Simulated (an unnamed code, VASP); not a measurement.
# BaF2 (Frankdicksonite): VASP beside the unnamed code, part 2 of 2

Aim: how closely do two programs agree when they are given the same cell, functional and k mesh? The structure shown is the end of the unnamed-code relaxation below.

VASP 6.6.1 and the unnamed code.

So far: The structure; the unnamed code: relaxation, HSE06.

## 3. VASP: single point, HSE06

Level of this step: HSE06; plane waves and PAW (Ba_sv, F) (VASP).

The same cell, functional, mesh and smearing now go to VASP, with its own data sets.

Lines of VASP's logs that name or quote its potential files are left out.

The run reads the wave functions of an earlier VASP run, which isn't shown here.

The input, INCAR:

```
SYSTEM = BaF2
PREC = Accurate
ENCUT = 520
EDIFF = 1E-06
NELM = 100
ISMEAR = 0
SIGMA = 0.02
LREAL = .FALSE.
ALGO = Normal
LHFCALC = .TRUE.
AEXX = 0.25
GGA = PE
HFSCREEN = 0.208
LASPH = .TRUE.
NBANDS = 18
PRECFOCK = Fast
LORBIT = 11
LWAVE = .FALSE.
LCHARG = .FALSE.
KPAR = 8
ISIF = 2
```

The input, POSCAR:

```
BaF2
1.0
    0.0000000000      3.1035173075      3.1035173075
    3.1035173075      0.0000000000      3.1035173075
    3.1035173075      3.1035173075      0.0000000000
Ba F
1 2
Direct
    0.0000000000      0.0000000000      0.0000000000
    0.2500000000      0.2500000000      0.2500000000
    0.7500000000      0.7500000000      0.7500000000
```

The input, KPOINTS:

```
Automatic mesh
0
Gamma
6 6 6
0 0 0
```

PAW data sets: Ba_sv and F (PBE family, release 64).

On the command line:

```sh
$ mpirun -np 8 vasp_std
```

Numbers of over 12 decimals in the logs are rounded to 6 here.

Log:

```text
[banner, memory and clock lines left out]
running    8 mpi-ranks, on    1 nodes
 distrk:  each k-point on    1 cores,    8 groups
 distr:  one band on    1 cores,    1 groups

 POSCAR found type information on POSCAR BaF
 POSCAR found :  2 types and       3 ions
|                                                                             |
|           W    W    AA    RRRRR   N    N  II  N    N   GGGG   !!!           |
|           W    W   A  A   R    R  NN   N  II  NN   N  G    G  !!!           |
|           W    W  A    A  R    R  N N  N  II  N N  N  G       !!!           |
|           W WW W  AAAAAA  RRRRR   N  N N  II  N  N N  G  GGG   !            |
|           WW  WW  A    A  R   R   N   NN  II  N   NN  G    G                |
|           W    W  A    A  R    R  N    N  II  N    N   GGGG   !!!           |
|                                                                             |
|     For optimal performance we recommend to set                             |
|       NCORE = 2 up to number-of-cores-per-socket                            |
|     NCORE specifies how many cores store one orbital (NPAR=cpu/NCORE).      |
|     This setting can greatly improve the performance of VASP for DFT.       |
|     The default, NCORE=1 might be grossly inefficient on modern             |
|     multi-core architectures or massively parallel machines. Do your        |
|     Unfortunately you need to use the default for GW and RPA                |
|     calculations (for HF NCORE is supported but not extensively tested      |
|     yet).                                                                   |
|                                                                             |

 LDA part: xc-table for (Slater+PW92), standard interpolation
 found WAVECAR, reading the header
 POSCAR, INCAR and KPOINTS ok, starting setup
 FFT: planning ... GRIDC
 FFT: planning ... GRID_SOFT
 FFT: planning ... GRID
 reading WAVECAR
 the WAVECAR file was read successfully
 initial charge from wavefunction
 entering main loop
       N       E                     dE             d eps       ncg     rms          rms(c)
DAV:   1    -0.203859148401E+02   -0.20386E+02   -0.43856E-01   608   0.639E+00    0.639E-01
DAV:   2    -0.203784546699E+02    0.74602E-02   -0.54138E-02   658   0.201E+00    0.343E-01
DAV:   3    -0.203770301225E+02    0.14245E-02   -0.93516E-03   656   0.734E-01    0.268E-01
DAV:   4    -0.203766393018E+02    0.39082E-03   -0.53511E-04   766   0.195E-01    0.154E-01
DAV:   5    -0.203764321405E+02    0.20716E-03   -0.23753E-04   672   0.143E-01    0.733E-02
DAV:   6    -0.203763788382E+02    0.53302E-04   -0.32654E-05   634   0.613E-02    0.405E-02
DAV:   7    -0.203763604606E+02    0.18378E-04   -0.10401E-05   758   0.310E-02    0.249E-02
DAV:   8    -0.203763558304E+02    0.46302E-05   -0.39011E-06   608   0.191E-02    0.152E-02
DAV:   9    -0.203763548659E+02    0.96450E-06   -0.10891E-06   442   0.113E-02
   1 F= -.20376355E+02 E0= -.20376355E+02  d E =-.616835E-45
```

Hardware: 8 MPI ranks of Intel Xeon 6975P-C (Granite Rapids), shared host.

OUTCAR, selected parts (step 3):

```text
ion  position               nearest neighbor table
   1  0.000  0.000  0.000-   3 2.69   3 2.69   3 2.69   2 2.69   3 2.69   2 2.69   2 2.69   2 2.69

  LATTYP: Found a face centered cubic cell.
 ALAT       =     6.2070346150

 Subroutine GETGRP returns: Found 48 space group operations
 (whereof 48 operations were pure point group operations)

The static configuration has the point symmetry O_h .

 Found     16 irreducible k-points:

   k-points           NKPTS =     16   k-points in BZ     NKDIM =    216   number of bands    NBANDS=     18

   dimension x,y,z NGX =    36 NGY =   36 NGZ =   36
   dimension x,y,z NGXF=    72 NGYF=   72 NGZF=   72

   ENCUT  =  520.0 eV  38.22 Ry    6.18 a.u.   8.16  8.16  8.16*2*pi/ulx,y,z

   NELECT =      24.0000    total number of electrons

 k-points in reciprocal lattice and weights: Automatic mesh
   0.00000000  0.00000000  0.00000000       0.005
   0.16666667  0.00000000  0.00000000       0.037
   0.33333333  0.00000000  0.00000000       0.037
   0.50000000  0.00000000  0.00000000       0.019
   0.16666667  0.16666667  0.00000000       0.028
   0.33333333  0.16666667  0.00000000       0.111
   0.50000000  0.16666667  0.00000000       0.111
  -0.33333333  0.16666667  0.00000000       0.111
  -0.16666667  0.16666667  0.00000000       0.056
[...]
-0.33333333  0.33333333  0.16666667       0.111
  -0.33333333  0.50000000  0.16666667       0.056

  exchange ACFDT corr.  =         0.00000000  see jH, gK, PRB 81, 115126

 average (electrostatic) potential at core
       1 -33.5949       2 -70.2480       3 -70.2480

 E-fermi :  -3.4573

 k-point     1 :       0.0000    0.0000    0.0000
  band No.  band energies     occupation
    ...
      8      -5.1926      2.00000
      9      -5.1925      2.00000
     10      -3.7260      2.00000
     11      -3.7260      2.00000
     12      -3.7259      2.00000
     13       5.0360      0.00000
     14       7.6432      0.00000
     15       7.6432      0.00000
     16       9.9868      0.00000
     17       9.9868      0.00000
    ...

 k-point     2 :       0.1667    0.0000    0.0000
  band No.  band energies     occupation
    ...
      8      -5.0750      2.00000
      9      -4.8948      2.00000
     10      -3.9077      2.00000
     11      -3.7582      2.00000
     12      -3.7580      2.00000
     13       5.6332      0.00000
     14       7.6228      0.00000
     15       7.6228      0.00000
     16       9.6506      0.00000
     17      10.0107      0.00000
    ...

 k-point     3 :       0.3333    0.0000    0.0000
  band No.  band energies     occupation
    ...
      8      -4.8604      2.00000
      9      -4.3144      2.00000
     10      -4.1956      2.00000
     11      -3.7991      2.00000
     12      -3.7990      2.00000
     13       6.7692      0.00000
     14       7.6129      0.00000
     15       7.6129      0.00000
     16       8.9053      0.00000
     17      10.0972      0.00000
    ...

  Total        0.3688651      0.3688651      0.3688651      0.0000000      0.0000000      0.0000000
  in kB        9.8852030      9.8852030      9.8852030      0.0000000      0.0000000      0.0000000
  external PRESSURE =       9.8852030 kB  Pullay stress =       0.0000000 kB

  energy-cutoff  :      520.00
  volume of cell :       59.79
      direct lattice vectors                 reciprocal lattice vectors
     0.000000000  3.103517308  3.103517308    -0.161107528  0.161107528  0.161107528
     3.103517308  0.000000000  3.103517308     0.161107528 -0.161107528  0.161107528
     3.103517308  3.103517308  0.000000000     0.161107528  0.161107528 -0.161107528

 POSITION                                       TOTAL-FORCE (eV/Angst)
 -----------------------------------------------------------------------------------
      0.00000      0.00000      0.00000         0.000000     -0.000000      0.000000
      1.55176      1.55176      1.55176        -0.000000      0.000000      0.000000
      4.65528      4.65528      4.65528         0.000000     -0.000000     -0.000000
 -----------------------------------------------------------------------------------
    total drift:                                0.000000      0.000000      0.000000

  FREE ENERGIE OF THE ION-ELECTRON SYSTEM (eV)
  ---------------------------------------------------
  free  energy   TOTEN  =       -20.3763548659 eV

  energy  without entropy=      -20.3763548659  energy(sigma->0) =      -20.37635487

 total charge
# of ion       s       p       d       tot
------------------------------------------
    1        1.995   5.656   0.197   7.848
    2        1.743   4.398   0.000   6.141
    3        1.743   4.398   0.000   6.141
--------------------------------------------------
tot          5.480  14.453   0.197  20.130

[... 3 further parts left out ...]
```

Harder data sets than Ba_sv exist (the GW ones), and pressures, volumes and forces can shift noticeably with them.

## 4. Differences

Known differences besides the potentials themselves: exact exchange at q = 0 is treated differently, which shows on coarse meshes; VASP keeps PBE cores, the unnamed code makes them for the functional; the cutoff is 420 eV in the unnamed code and 520 eV in VASP; the unnamed code's pressure holds a Pulay correction, VASP's none; VASP takes a coarser grid for exact exchange (PRECFOCK = Fast). Total energies have different zeros and are not compared.

Compared:

```tsv
quantity	unnamed code	VASP	difference
pressure (GPa)	0.01	0.99	-0.98
gap on the k mesh (eV)	8.763	8.690	+0.073
```

A gap on the mesh is an upper bound, since the band edges may lie between its points.

## 5. Results

| Quantity | Value |
| --- | --- |
| difference in gap on the k mesh (single point, HSE06) | 0.073 eV |
| difference in pressure (single point, HSE06) | -0.98 GPa |

What this shows: The difference in pressure is -0.98 GPa (single point, HSE06), at about the 1 GPa picked in this series as the mark of a large difference. 1 further pair of this series is not shown here. How closely two codes agree says nothing of how well the functional describes the real material.

[Lines on the potential files, build, host, timing and source positions are cut from VASP's logs without a mark.]

[Logs are printed without paths, hosts, clocks, repeated set-up lines and the standing remarks that a program may print on its own settings, such as how far it seeks lower states.]

[Hosts, paths, dates, database ids (printed as entryN), source tags and the programs' standing remarks are cut or masked in the printed files.]

[VASP runs that did not converge can be left out without a line of their own.]
